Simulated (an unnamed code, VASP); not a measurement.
**Cross-check of AlAs between VASP and the unnamed code**

Wanted: the spread between two codes on one cell, functional and k mesh. The cell is taken from a series of runs on this material, whose earlier steps may have relaxed, scaled, displaced or heated it; both programs get it as it stands.

Program: the unnamed code. Level of theory: plane waves, with VASP 6.6.1 beside it; LDA. Results are calculated unless marked as measured.

**1. The starting structure**

It takes space group I-4m2 (No. 119, tetragonal). The conventional cell has a = 4.060 Å, b = 4.060 Å, c = 5.512 Å, α = 90.00°, β = 90.00°, γ = 90.00°. Nearest to Al lie 4 As at 2.45 Å. Nearest to As lie 4 Al at 2.45 Å. Farther neighbours are not listed.

As a file:

```cif
data_structure
_symmetry_space_group_name_H-M 'P 1'
_symmetry_Int_Tables_number 1
_cell_length_a 3.9795
_cell_length_b 3.9795
_cell_length_c 4.0598
_cell_angle_alpha 59.330
_cell_angle_beta 59.330
_cell_angle_gamma 61.339
_cell_volume 45.43
loop_
_atom_site_label
_atom_site_type_symbol
_atom_site_fract_x
_atom_site_fract_y
_atom_site_fract_z
_atom_site_occupancy
Al1 Al 0.00000 0.00000 0.00000 1
As2 As 0.75000 0.75000 0.75000 1
```

**2. The unnamed code: zone-centre phonons, LDA**

The unnamed code runs on its PAW soft_1 files.

Second derivatives magnify differences that forces hide, and they need a tight electronic threshold.

File input.yaml:

```yaml
crystal:
  lattice:
    - [0.0, 2.8707254478, 2.7560365673]
    - [2.8707254478, 0.0, 2.7560365673]
    - [2.8707254478, 2.8707254478, 0.0]
  atoms:
    - { symbol: Al, position: [0.0, 0.0, 0.0] }
    - { symbol: As, position: [0.75, 0.75, 0.75] }
kpoints:
  mp_grid: { grid: [12, 12, 12] }
hamiltonian:
  xc: lda
  pseudopotentials: { kind: paw, paw: { folder: soft_1 }, xc_functional: pbe }
scf:
  occupations: { method: fixed }
output:
  eigenvalues: true
phonons:
  method: dfpt
  dielectric: true
  rigid_motions: translations
```

Launch:

```bash
$ dft run input.yaml --threads 4 --pin off --max-ram 10240MiB --backend cpu --events-out ev --progress --plain --runs-dir out
```

Numbers of over 12 decimals in the logs are rounded to 6 here.

What it wrote:

```text
Engine: dft, x86_64-unknown-linux-gnu
Pseudopotentials: kind: paw
Pseudopotential: Al, paw, valence charge 3, recommended cutoff 420 eV (normal), soft_1/Al.paw
Pseudopotential: As, paw, valence charge 15, recommended cutoff 420 eV (normal), soft_1/As.paw
Functional definition: SPW92
  exchange = slater_x
  correlation = pw_c
Crystal: 2 atoms, lattice volume = 45.425 Å³
Basis set: ecut = 420 eV, 925 PW (Γ), exchange–correlation on 60×60×60 points (8 copies of the dense FFT grid, shifted against one another)
Bands: 13, of which v1, the nominal top of the filled ones, is band 9 counted from 1 (8 counted from 0)
Symmetry: 8 space group operations
k-points: 868 of 1728 (irreducible under 1 space group operation, time reversal used)
Non-local potential: Al, projectors of the file, l = 0: 2, l = 1: 2, l = 2: 1
Non-local potential: As, projectors of the file, l = 0: 2, l = 1: 2, l = 2: 3, l = 3: 1
PAW form: soft (Blöchl's): semilocal exchange-correlation on the pseudo side does not see the compensation charge
PAW frozen core: Al, regenerated for the run's functional, and the local potential with it (the file was generated under x = pbe(κ = 0.804, μ = 0.219515), c = pbe(β = 0.066725))
PAW frozen core: As, regenerated for the run's functional, and the local potential with it (the file was generated under x = pbe(κ = 0.804, μ = 0.219515), c = pbe(β = 0.066725))
PAW one-centre angular grid: Al, 110 points (default); XC on 64 Gauss nodes
PAW one-centre angular grid: As, 590 points (default); XC on 64 Gauss nodes
Initial density: superposition of atomic densities (chi_scale 0.1, normalization cell, long waves kept (reshape's long-wave potential 0.00 eV rms))
Initial wavefunctions: pseudopotential atomic-orbital guess
Functional: x = slater, c = lda
SCF iter   1: F=—  HF=-5287.739744 eV  |F-HF|=—  |Δ(HF+E_count)|=         —  Δρ=3.71e-2  dr2=7.54e-1  ethr=3.10e-3  ⟨swp⟩=4.6  Hψ=58154  notcnv=0  defer=1561
preconditioner: auto → none  [insulator: Δε(μ)=1.672 eV  Ē_g=10.108 eV  n_scr=14 (ndim 8)  ℏωp=15.6 eV  f_vac=0.000  ε∞_Penn≈3.4]
SCF iter   2: F=—  HF=-5287.512021 eV  |F-HF|=—  |Δ(HF+E_count)|=   2.28e-1  Δρ=1.56e-2  dr2=8.22e-2  ethr=3.10e-3  ⟨swp⟩=2.1  Hψ=20820  notcnv=0  defer=1548
SCF iter   3: F=—  HF=-5287.487569 eV  |F-HF|=—  |Δ(HF+E_count)|=   2.45e-2  Δρ=4.26e-3  dr2=8.57e-3  ethr=4.57e-4  ⟨swp⟩=2.6  Hψ=20468  notcnv=0  defer=1641
SCF iter   4: F=—  HF=-5287.484065 eV  |F-HF|=—  |Δ(HF+E_count)|=   3.50e-3  Δρ=8.94e-4  dr2=2.05e-4  ethr=4.76e-5  ⟨swp⟩=2.0  Hψ=20746  notcnv=0  defer=1736
SCF iter   5: F=—  HF=-5287.484022 eV  |F-HF|=—  |Δ(HF+E_count)|=   4.34e-5  Δρ=1.69e-4  dr2=4.94e-6  ethr=1.14e-6  ⟨swp⟩=3.0  Hψ=16717  notcnv=0  defer=1736
SCF iter   6: F=—  HF=-5287.484022 eV  |F-HF|=—  |Δ(HF+E_count)|=   4.48e-7  Δρ=2.03e-5  dr2=6.68e-8  ethr=2.75e-8  ⟨swp⟩=2.0  Hψ=18719  notcnv=0  defer=2
SCF iter   7: F=—  HF=-5287.484022 eV  |F-HF|=—  |Δ(HF+E_count)|=   7.45e-8  Δρ=8.65e-7  dr2=2.50e-10  ethr=3.71e-10  ⟨swp⟩=2.5  Hψ=18759  notcnv=0
SCF iter   8: F=-5287.484022 eV  HF=-5287.484022 eV  |F-HF|=9.09e-13  |Δ(HF+E_count)|=  2.14e-10  Δρ=6.83e-8  dr2=8.25e-13  ethr=1.00e-12  ⟨swp⟩=7.4  Hψ=66373  notcnv=0
SCF 1 converged in 8 iterations: F = -5287.484022 eV  dr2 = 8.25e-13
  greatest PAW one-centre occupation: 0.999 electrons in one spin orbital (limit 2), on the As atom at site 1 (counted from 0), in its partial waves of l = 2
NSCF: frozen V_eff on 3 k-points
DFPT response loops at Γ: preconditioner auto → none (the input reference at scf.mixing.eps_inf says where Resta's filter doesn't serve); β = 0.50; Broyden in place of MSR1
── the response to a field inside a basis, on 12×12×12 k-points: an SCF that follows is theirs, and a resumed run solves both again ──
Bands: 10, of which v1, the nominal top of the filled ones, is band 9 counted from 1 (8 counted from 0)
k-points: 468 of 1728 (irreducible under 2 space group operations, time reversal used)
Initial density: handed on by an earlier stage of this run
Initial wavefunctions: pseudopotential atomic-orbital guess (no wavefunctions were taken with the density)
Eigensolver: Dense (468 Hₖ)
SCF iter   1: F=—  HF=-5287.483123 eV  |F-HF|=—  |Δ(HF+E_count)|=         —  Δρ=7.46e-5  dr2=9.06e-7  ethr=1.00e-1
preconditioner: auto → none  [insulator: Δε(μ)=1.236 eV  Ē_g=7.628 eV  n_scr=14 (ndim 8)  ℏωp=15.6 eV  f_vac=0.002  ε∞_Penn≈5.2]
SCF iter   2: F=—  HF=-5287.483122 eV  |F-HF|=—  |Δ(HF+E_count)|=   1.86e-7  Δρ=4.12e-5  dr2=3.15e-7  ethr=5.03e-9
SCF iter   3: F=-5287.483122 eV  HF=-5287.483123 eV  |F-HF|=3.59e-8  |Δ(HF+E_count)|=   6.60e-8  Δρ=8.86e-6  dr2=2.78e-8  ethr=1.75e-9
SCF 1 converged in 3 iterations: F = -5287.483122 eV  dr2 = 2.78e-8
DFPT response loops at Γ: mixed as the last ones told, above
WARN: field response: ε∞ stands inside a basis, on 12×12×12 points; the force constants stand on the 12×12×12 k-mesh, whose period is 13.10 times the interband length at k = (0.0000, 0.0000, 0.0000), direct gap 1.701 eV, under 14: take them and everything formed from them as unconverged, and compare with a denser kpoints.mp_grid
SCF converged after 8 iterations
Free energy (F): -5287.484022 eV
Harris-Foulkes:  -5287.484022 eV  (|F-HF|=9.09e-13)
Internal energy: -5287.484022 eV  (E = F + TS)
E sigma→0 (E₀):  -5287.484022 eV
Fermi energy:    5.970491 eV
--- Per-component energies (eV) ---
  E_band       = -277.486382
  E_kinetic    = 121.237233
  E_local      = -2387.953958  (includes V_loc(G=0)·N_el)
  E_nonlocal   = -378.965864
  E_hartree    = 1297.039814
  E_xc         = -107.710913
  E_vxc        = -103.628340  (∫ρ·V_xc dr)
  E_paw        = -2377.595182  (= ΣΔE_a)
  E_vpaw       = -122.255051  (= ΣTr[D̂ρ^β])
  E_aug_tail   = -0.000010  (compensation charges beyond the density's cutoff)
  E_ewald      = -1455.666089
  E_core_change = 2.130946  (= ΣΔE_core)
  E_smearing   = -0.000000  (= −TS)
  E_closure    = -0.000000  (closes the sum)
  Σ components = -5287.484022   (vs F -5287.484022, Δ=0.00e0)
--- Band table (eV; the first three rows and the last of 868) ---
  k-point 0: bands = [... 5 lower, -6.0516, 5.7857, 5.7857, 5.9705, 7.6717, 10.0741, 10.1406, 10.1406]
  k-point 1: bands = [... 5 lower, -5.9837, 5.0318, 5.7010, 5.8474, 8.2345, 10.1463, 10.2730, 10.2999]
  k-point 2: bands = [... 5 lower, -5.7861, 3.7184, 5.4947, 5.6790, 8.5213, 10.5152, 10.5386, 10.9719]
  k-point 867: bands = [... 5 lower, -4.6516, 0.2744, 4.8718, 5.1857, 7.8262, 10.3381, 10.7046, 13.4560]
--- Phonons (Γ-DFPT): 4 representative perturbations + reference, on 868 of 1728 k-points (Σ response iterations 12) ---
  k mesh reduced under 1 symmetry operation, with k and −k counted as one. Each operation leaves every solved perturbation unchanged. A smaller set is not considered because the run solves the response to a homogeneous field
  ASR residual: 1.702e-5 → 0.000e0 eV/Å²; symmetrization residual: 1.014e-6 eV/Å²
  ASR residual per site (eV/Å²): 1.08e-5 1.70e-5
  Γ frequencies (cm⁻¹): 0.00 0.00 0.00 347.13 351.19 351.19
  ε∞ (high-frequency dielectric tensor):
        9.674744    -0.000000     0.000000
       -0.000000     9.674744     0.000000
        0.000000     0.000000     9.453355
  ε⁰ (static dielectric tensor: ions relaxed, cell fixed):
       11.873470    -0.000000    -0.000000
       -0.000000    11.873470     0.000000
       -0.000000     0.000000    11.349487
  ε⁰ − ε∞ (ionic part):
        2.198725    -0.000000    -0.000000
       -0.000000     2.198725     0.000000
       -0.000000     0.000000     1.896132
  softest optical mode at Γ: 347.13 cm⁻¹; the repairs (sum rule, projections) moved no ω² at Γ by more than (0.41 cm⁻¹)²
  Born effective charges Z* (e; rows j = field, columns β = displacement):
    site 0:
         2.22848   -0.00000    0.00000
        -0.00000    2.22848   -0.00000
        -0.00000    0.00000    2.04557
    site 1:
        -2.22848    0.00000   -0.00000
         0.00000   -2.22848    0.00000
         0.00000   -0.00000   -2.04557
  Z* charge neutrality: 1.200e-4 e pre-enforcement
  solved inside a basis spanned on kpoints, on 12×12×12 k-points, its susceptibility summed on 16×16×16: ε∞ is read to err by 2.8e-2, Z* by 1.6e-2 e (field_mesh: kpoints solves on kpoints); Z* is corrected for what the basis lacks
  optical modes at Γ without the LO–TO term, one row a degenerate level:
      ω (cm⁻¹)  modes    IR ((D/Å)²/amu)
        347.13      1             4.8663
        351.19      2            11.5511
  optical modes at Γ + LO–TO along q̂ = [1.0000, 0.0000, 0.0000]:
      ω (cm⁻¹)  modes    IR ((D/Å)²/amu)
        347.13      1             4.8663
        351.19      1             5.7756
        389.06      1             5.7756
  optical modes at Γ + LO–TO along q̂ = [0.0000, 1.0000, 0.0000]:
      ω (cm⁻¹)  modes    IR ((D/Å)²/amu)
        347.13      1             4.8663
        351.19      1             5.7756
        389.06      1             5.7756
  optical modes at Γ + LO–TO along q̂ = [0.0000, 0.0000, 1.0000]:
      ω (cm⁻¹)  modes    IR ((D/Å)²/amu)
        351.19      2            11.5511
        380.36      1             4.8663
```

The job ended after 4.2 min (4 threads of Intel Xeon at 2.50GHz (Skylake/Cascade Lake), shared host; peak memory 2 GiB).

In the SCF lines HF is the Harris–Foulkes energy and dr2 the Hartree energy of the density residual, in eV; the loop may stop once dr2 is under the threshold and the program's other checks hold. Hψ counts applications of the Hamiltonian.

(Part 1 of 2 ends here.)

[Lines on the potential files, build, host, timing and source positions are cut from VASP's logs without a mark.]

[Logs are printed without paths, hosts, clocks, repeated set-up lines and the standing remarks that a program may print on its own settings, such as how far it seeks lower states.]

[Hosts, paths, dates, database ids (printed as entryN), source tags and the programs' standing remarks are cut or masked in the printed files.]

[VASP runs that did not converge can be left out without a line of their own.]
